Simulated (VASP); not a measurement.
Input of a VASP 6.6.1 run:

Contents of INCAR:

```
  PREC = Accurate
  ENCUT = 520
  EDIFF = 1E-6
  ISMEAR = -1
  SIGMA = 0.05
  LREAL = False
  LASPH = True
  NELM = 80
  ALGO = Normal
  ISIF = 2
  LWAVE = False
  LCHARG = True
  GGA = B5
  ALDAX = 1.0
  AGGAX = 1.0
  AGGAC = 1.0
  ALDAC = 0.0
  LELF = True
  LVHAR = True
  NBANDS = 8
```

File KPOINTS:

```
regular mesh
0
Gamma
  11 11 11
```

POSCAR

```
Li
1.0
   -1.7546500000      1.7546500000      1.7546500000
    1.7546500000     -1.7546500000      1.7546500000
    1.7546500000      1.7546500000     -1.7546500000
Li
1
Direct
    0.0000000000      0.0000000000      0.0000000000
```

Potentials or basis: VASP PAW PBE potentials, release 64 (Li_sv).

Command:

```bash
$ cat potpaw_PBE.64/Li_sv/POTCAR > POTCAR
$ mpirun -np 1 vasp_std > vasp.out
```

(1) Estimate the band gap on the k mesh.

Answers

(1) none (metal or under the smearing width).

Cost: the BLYP single point behind this took 7.1 s (wall time) on one MPI rank of Intel Xeon Platinum 8259CL (Skylake/Cascade Lake). The host was shared with other jobs, which can slow a run.
